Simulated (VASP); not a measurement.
# ZrPt3 (Pm-3m) in VASP: further runs, part 3 of 3

VASP 6.6.1. The steps go on from the part before.

## Step 5: Single point, r2SCAN

This run uses another cell than the first one, of 16.27 Å³/atom.

POSCAR

```
ZrPt3
1.0
    4.0220104088      0.0000000000      0.0000000000
    0.0000000000      4.0220104088      0.0000000000
    0.0000000000      0.0000000000      4.0220104088
Zr Pt
1 3
Direct
    0.0000000000      0.0000000000      0.0000000000
    0.0000000000      0.5000000000      0.5000000000
    0.5000000000      0.0000000000      0.5000000000
    0.5000000000      0.5000000000      0.0000000000
```

INCAR.step1

```
PREC = Accurate
ENCUT = 520
ISMEAR = -1
SIGMA = 0.1
LREAL = False
LASPH = True
NELM = 100
NBANDS = 29
GGA = PE
ALGO = Normal
EDIFF = 1E-4
LWAVE = True
LCHARG = False
```

INCAR.step2

```
PREC = Accurate
ENCUT = 520
EDIFF = 1E-7
ISMEAR = -1
SIGMA = 0.1
LREAL = False
LASPH = True
NELM = 100
ALGO = Normal
ISIF = 2
LWAVE = False
LCHARG = True
METAGGA = R2SCAN
LMIXTAU = True
LELF = True
LVHAR = True
NBANDS = 29
ISTART = 1
```

KPOINTS

```
Automatic mesh
0
Gamma
  8 8 8
```

Potentials or basis: VASP PAW PBE potentials, release 64 (Zr_sv, Pt).

The run is started by

```bash
> cat potpaw_PBE.64/Zr_sv/POTCAR potpaw_PBE.64/Pt/POTCAR > POTCAR
> cp INCAR.step1 INCAR
> mpirun -np 1 vasp_std > vasp.out
> cp INCAR.step2 INCAR
> mpirun -np 1 vasp_std > vasp.out
```

OUTCAR:

```text
PREC = Accurate
   ENCUT = 520
   EDIFF = 1E-7
   ISMEAR = -1
   LREAL = False
   LASPH = True
   NELM = 100
   ISIF = 2
   METAGGA = R2SCAN
   ISTART = 1

 ion  position               nearest neighbor table
   1  0.000  0.000  0.000-   2 2.84   3 2.84   4 2.84   2 2.84   3 2.84   2 2.84   4 2.84   2 2.84
                             3 2.84   4 2.84   3 2.84   4 2.84
   2  0.000  0.500  0.500-   1 2.84   3 2.84   4 2.84   1 2.84   4 2.84   1 2.84   3 2.84   1 2.84
                             3 2.84   4 2.84   4 2.84   3 2.84
   3  0.500  0.000  0.500-   1 2.84   2 2.84   4 2.84   1 2.84   4 2.84   2 2.84   4 2.84   4 2.84
                             1 2.84   2 2.84   1 2.84   2 2.84
   4  0.500  0.500  0.000-   1 2.84   2 2.84   3 2.84   2 2.84   3 2.84   1 2.84   3 2.84   3 2.84
                             1 2.84   2 2.84   2 2.84   1 2.84

  LATTYP: Found a simple cubic cell.
 ALAT       =     4.0220104088

  Lattice vectors:

 A1 = (   4.0220104088,   0.0000000000,   0.0000000000)
 A2 = (   0.0000000000,   4.0220104088,   0.0000000000)
 A3 = (   0.0000000000,   0.0000000000,   4.0220104088)

Analysis of symmetry for initial positions (statically):
=====================================================================
 Subroutine PRICEL returns:
 Original cell was already a primitive cell.

 Routine SETGRP: Setting up the symmetry group for a
 simple cubic supercell.

 Subroutine GETGRP returns: Found 48 space group operations
 (whereof 48 operations were pure point group operations)
 out of a pool of 48 trial point group operations.

The static configuration has the point symmetry O_h .

Analysis of symmetry for dynamics (positions and initial velocities):
=====================================================================
 Subroutine PRICEL returns:
 Original cell was already a primitive cell.

 Routine SETGRP: Setting up the symmetry group for a
 simple cubic supercell.

 Subroutine GETGRP returns: Found 48 space group operations
 (whereof 48 operations were pure point group operations)
 out of a pool of 48 trial point group operations.

The dynamic configuration has the point symmetry O_h .

 Subroutine INISYM returns: Found 48 space group operations
 (whereof 48 operations are pure point group operations),
 and found     1 'primitive' translations

----------------------------------------------------------------------------------------

                                     Primitive cell

  volume of cell :      65.0623

  direct lattice vectors                    reciprocal lattice vectors
     4.022010409  0.000000000  0.000000000     0.248631878  0.000000000  0.000000000
     0.000000000  4.022010409  0.000000000     0.000000000  0.248631878  0.000000000
     0.000000000  0.000000000  4.022010409     0.000000000  0.000000000  0.248631878

  length of vectors
     4.022010409  4.022010409  4.022010409     0.248631878  0.248631878  0.248631878

  position of ions in fractional coordinates (direct lattice)
     0.000000000  0.000000000  0.000000000
     0.000000000  0.500000000  0.500000000
     0.500000000  0.000000000  0.500000000
     0.500000000  0.500000000  0.000000000

  ion indices of the primitive-cell ions
   primitive index   ion index
                 1           1
                 2           2
                 3           3
                 4           4

[... 29 lines left out ...]
  0.125000  0.000000  0.000000      6.000000
  0.250000  0.000000  0.000000      6.000000
  0.375000  0.000000  0.000000      6.000000
  0.500000  0.000000  0.000000      3.000000
  0.125000  0.125000  0.000000     12.000000
[... 16 lines left out ...]
  0.375000  0.375000  0.125000     24.000000
  0.500000  0.375000  0.125000     24.000000
 [... further k-points ...]
   k-points           NKPTS =     35   k-points in BZ     NKDIM =     35   number of bands    NBANDS=     29
   number of dos      NEDOS =    301   number of ions     NIONS =      4
   total plane-waves  NPLWV =  27000
   dimension x,y,z NGX =    30 NGY =   30 NGZ =   30
   dimension x,y,z NGXF=    60 NGYF=   60 NGZF=   60
   ions per type =               1   3
   NGX,Y,Z   is equivalent  to a cutoff of  12.40, 12.40, 12.40 a.u.
   NGXF,Y,Z  is equivalent  to a cutoff of  24.80, 24.80, 24.80 a.u.
 SYSTEM =  unknown system
   PREC   = accura    normal or accurate (medium, high low for compatibility)
   ISTART =      1    job   : 0-new  1-cont  2-samecut
   ICHARG =      0    charge: 1-file 2-atom 10-const
   ISPIN  =      1    spin polarized calculation?
   LNONCOLLINEAR =      F non collinear calculations
   LSORBIT =      F    spin-orbit coupling
   LASPH  =      T    aspherical Exc in radial PAW
   ENCUT  =  520.0 eV  38.22 Ry    6.18 a.u.   7.48  7.48  7.48*2*pi/ulx,y,z
   NELM   =    100;   NELMIN=  2; NELMDL=  0     # of ELM steps
   EDIFF  = 0.1E-06   stopping-criterion for ELM
   LREAL  =      F    real-space projection
   EDIFFG = 0.1E-05   stopping-criterion for IOM
   NSW    =      0    number of steps for IOM
   IBRION =     -1    ionic relax: 0-MD 1-quasi-New 2-CG
   NFREE  =      0    steps in history (QN), initial steepest desc. (CG)
   ISIF   =      2    stress and relaxation
   ISYM   =      2    0-nonsym 1-usesym 2-fastsym
   POTIM  = 0.5000    time-step for ionic-motion
   TEBEG  =    0.0;   TEEND  =   0.0 temperature during run
   PSTRESS=    0.0 pullay stress
   NELECT =      42.0000    total number of electrons
   NUPDOWN=      -1.0000    fix difference up-down
   EMIN   =  10.00;   EMAX   =-10.00  energy-range for DOS
   EFERMI =   0.00;   METHOD = LEGACY
   ISMEAR =    -1;   SIGMA  =   0.10  broadening in eV -4-tet -1-fermi 0-gaus
   EFERMI_NEDOS =   21; number of points for ismear=-14 and -15
   IALGO  =     38    algorithm
   IMIX   =      4    mixing-type and parameters
     AMIX     =   0.40;   BMIX     =  1.00
     AMIX_MAG =   1.60;   BMIX_MAG =  1.00
  volume/ion in A,a.u.               =      16.27       109.77
  Fermi-wavevector in a.u.,A,eV,Ry     =   1.414864  2.673706 27.236694  2.001841
  Thomas-Fermi vector in A             =   2.536362
   LORBIT       =      0    0 simple, 1 ext, 2 COOP (PROOUT), +10 PAW based schemes
   METAGGA = R2SCAN    functional components
   LHFCALC =     F    Hartree Fock is set to
   AEXX    =    0.0000 exact exchange contribution
   IVDW    =     0    specifies the selected vdW correction
   LEPSILON=     F    determine dielectric tensor
   LRPA    =     F    only Hartree local field effects (RPA)
 non-spin polarized calculation
  energy-cutoff  :      520.00
  volume of cell :       65.06
 maximum number of plane-waves:      1775
 NGX is ok and might be reduce to    30
   NGX = 15   NGY = 15   NGZ = 15

 number of electron      42.0000003 magnetization

 Free energy of the ion-electron system (eV)
  ---------------------------------------------------
  ext. energy  EPLUGINS =         0.00000000
  ---------------------------------------------------
  free energy    TOTEN  =      -181.71342418 eV

  energy without entropy =     -181.69145676  energy(sigma->0) =     -181.70244047

 E-fermi :  11.8723     XC(G=0): -14.0962

 val. band max:       11.6962538286   @ k =   0.1250   0.1250   0.1250
 cond. band min:      11.8726796083   @ k =   0.5000   0.0000   0.0000
 fundamental gap:      0.1764257797
 Fermi energy:        11.8723187113

 k-point     1 :       0.0000    0.0000    0.0000
  band No.  band energies     occupation
      1     -40.0177      2.00000
      2     -17.3289      2.00000
      3     -17.3289      2.00000
      4     -17.3289      2.00000
      5       1.5421      2.00000
      6       4.2642      2.00000
[... 757 lines left out ...]
     28      16.6594      0.00000
     29      19.4764      0.00000

 [... further k-points ...]

------------------------ aborting loop because EDIFF is reached ----------------------------------------

  FORCE on cell =-STRESS in cart. coord.  units (eV):
  Direction    XX          YY          ZZ          XY          YZ          ZX
  --------------------------------------------------------------------------------------
  -------------------------------------------------------------------------------------
  Total        0.1631729      0.1631729      0.1631729      0.0000000      0.0000000      0.0000000
  in kB        4.0181769      4.0181769      4.0181769      0.0000000      0.0000000      0.0000000
  external PRESSURE =       4.0181769 kB  Pullay stress =       0.0000000 kB

 VOLUME and BASIS-vectors are now :
 -----------------------------------------------------------------------------
  energy-cutoff  :      520.00
  volume of cell :       65.06
      direct lattice vectors                 reciprocal lattice vectors
     4.022010409  0.000000000  0.000000000     0.248631878  0.000000000  0.000000000
     0.000000000  4.022010409  0.000000000     0.000000000  0.248631878  0.000000000
     0.000000000  0.000000000  4.022010409     0.000000000  0.000000000  0.248631878

 POSITION                                       TOTAL-FORCE (eV/Angst)
 -----------------------------------------------------------------------------------
      0.00000      0.00000      0.00000         0.000000      0.000000      0.000000
      0.00000      2.01101      2.01101         0.000000      0.000000      0.000000
      2.01101      0.00000      2.01101         0.000000      0.000000      0.000000
      2.01101      2.01101      0.00000         0.000000      0.000000      0.000000
 -----------------------------------------------------------------------------------
    total drift:                                0.000000      0.000000     -0.000000

  FREE ENERGIE OF THE ION-ELECTRON SYSTEM (eV)
  ---------------------------------------------------
  free  energy   TOTEN  =      -181.7134241835 eV

  energy  without entropy=     -181.6914567568  energy(sigma->0) =     -181.70244047
```

It took 3.3 min on 1 thread of Intel Xeon Platinum 8259CL at 2.50GHz (Skylake/Cascade Lake), shared host; peak memory 0.2 GiB.

Results:

* Free energy: -181.7134 eV
* Pressure: 0.4 GPa
* Band gap on the k mesh: zero (bands 21 and 22 overlap by 1.98 eV)

Levels at points of the mesh, in eV from the Fermi level:
```csv
k point,band 19,band 20,band 21,band 22,band 23,band 24
"(0.00, 0.00, 0.00)",-0.61,-0.61,1.50,1.50,1.50,2.17
"(0.50, 0.00, 0.00)",-3.14,-1.97,-0.60,0.00,0.00,1.32
"(0.50, 0.50, 0.00)",-3.01,-3.00,-2.66,0.76,0.76,0.85
"(0.50, 0.50, 0.50)",-1.09,-1.09,-0.47,-0.47,-0.47,1.37
```

Caveat: the PAW data sets were made with another functional, which shifts forces and pressure a little; spin-orbit coupling is left out, which moves the levels of the heavy elements.

## Step 6: Single point, r2SCAN

This run uses another cell than the first one, of 16.27 Å³/atom.

POSCAR

```
ZrPt3
1.0
    4.0220104100      0.0000000000      0.0000000000
    0.0000000000      4.0220104100      0.0000000000
    0.0000000000      0.0000000000      4.0220104100
Zr Pt
1 3
Direct
    0.0000000000      0.0000000000      0.0000000000
    0.0000000000      0.5000000000      0.5000000000
    0.5000000000      0.0000000000      0.5000000000
    0.5000000000      0.5000000000      0.0000000000
```

Edit INCAR.step1 of step 5 so:

```diff
@@ -6,3 +6,3 @@
 LASPH = True
-NELM = 100
+NELM = 80
 NBANDS = 29
```

INCAR.step2

```
PREC = Accurate
ENCUT = 520
EDIFF = 1E-7
ISMEAR = -1
SIGMA = 0.1
LREAL = False
LASPH = True
NELM = 80
ALGO = Normal
ISIF = 2
LWAVE = False
LCHARG = False
METAGGA = R2SCAN
LMIXTAU = True
NBANDS = 29
ISTART = 1
```

KPOINTS

```
regular mesh
0
Gamma
  8 8 8
```

Potentials or basis: VASP PAW PBE potentials, release 64 (Zr_sv, Pt).

The run is started by

```bash
> cat potpaw_PBE.64/Zr_sv/POTCAR potpaw_PBE.64/Pt/POTCAR > POTCAR
> cp INCAR.step1 INCAR
> mpirun -np 1 vasp_std > vasp.out
> cp INCAR.step2 INCAR
> mpirun -np 1 vasp_std > vasp.out
```

Wall time 3.2 min (1 thread of Intel Xeon Platinum 8259CL at 2.50GHz (Skylake/Cascade Lake), shared host); peak memory 0.2 GiB.

It converged, with:

* Free energy: -181.7134 eV
* Pressure: 0.4 GPa
* Band gap on the k mesh: zero (bands 21 and 22 overlap by 1.98 eV)

Levels at points of the mesh, in eV from the Fermi level:
```tsv
k point	band 18	band 19	band 20	band 21	band 22	band 23	band 24	band 25
(0.00, 0.00, 0.00)	-0.61	-0.61	-0.61	1.50	1.50	1.50	2.17	2.17
(0.50, 0.00, 0.00)	-3.14	-3.14	-1.97	-0.60	0.00	0.00	1.32	1.54
(0.50, 0.50, 0.00)	-3.51	-3.01	-3.00	-2.66	0.76	0.76	0.85	0.85
(0.50, 0.50, 0.50)	-1.09	-1.09	-1.09	-0.47	-0.47	-0.47	1.37	1.37
```

Caveat: the PAW data sets were made with another functional, which shifts forces and pressure a little; spin-orbit coupling is left out, which moves the levels of the heavy elements.

## Step 7: Summary

| cell | gap on the mesh (eV) | pressure (GPa) |
| --- | --- | --- |
| a = 3.940 Å, 4 atoms | none | 18.0 |
| a = 3.968 Å, 4 atoms | none | 11.4 |
| a = 3.995 Å, 4 atoms | none | 5.6 |
| a = 4.022 Å, 4 atoms | none | 0.4 |

Alike in all rows: task single point; level r2SCAN; potentials or basis VASP PAW PBE potentials, release 64 (Zr_sv, Pt); no spin polarisation; k mesh 8 × 8 × 8; cutoff (eV) 520; smearing fermi-dirac 0.1 eV.

Caveats: the PAW data sets were made with another functional, which shifts forces and pressure a little; spin-orbit coupling is left out, which moves the levels of the heavy elements; the cell stands under pressure (at least some runs).

Total energies depend on the potentials used, so only differences within one code and one set of settings carry meaning.

The gap in the log of VASP goes by the Fermi energy; the results here count the filled bands.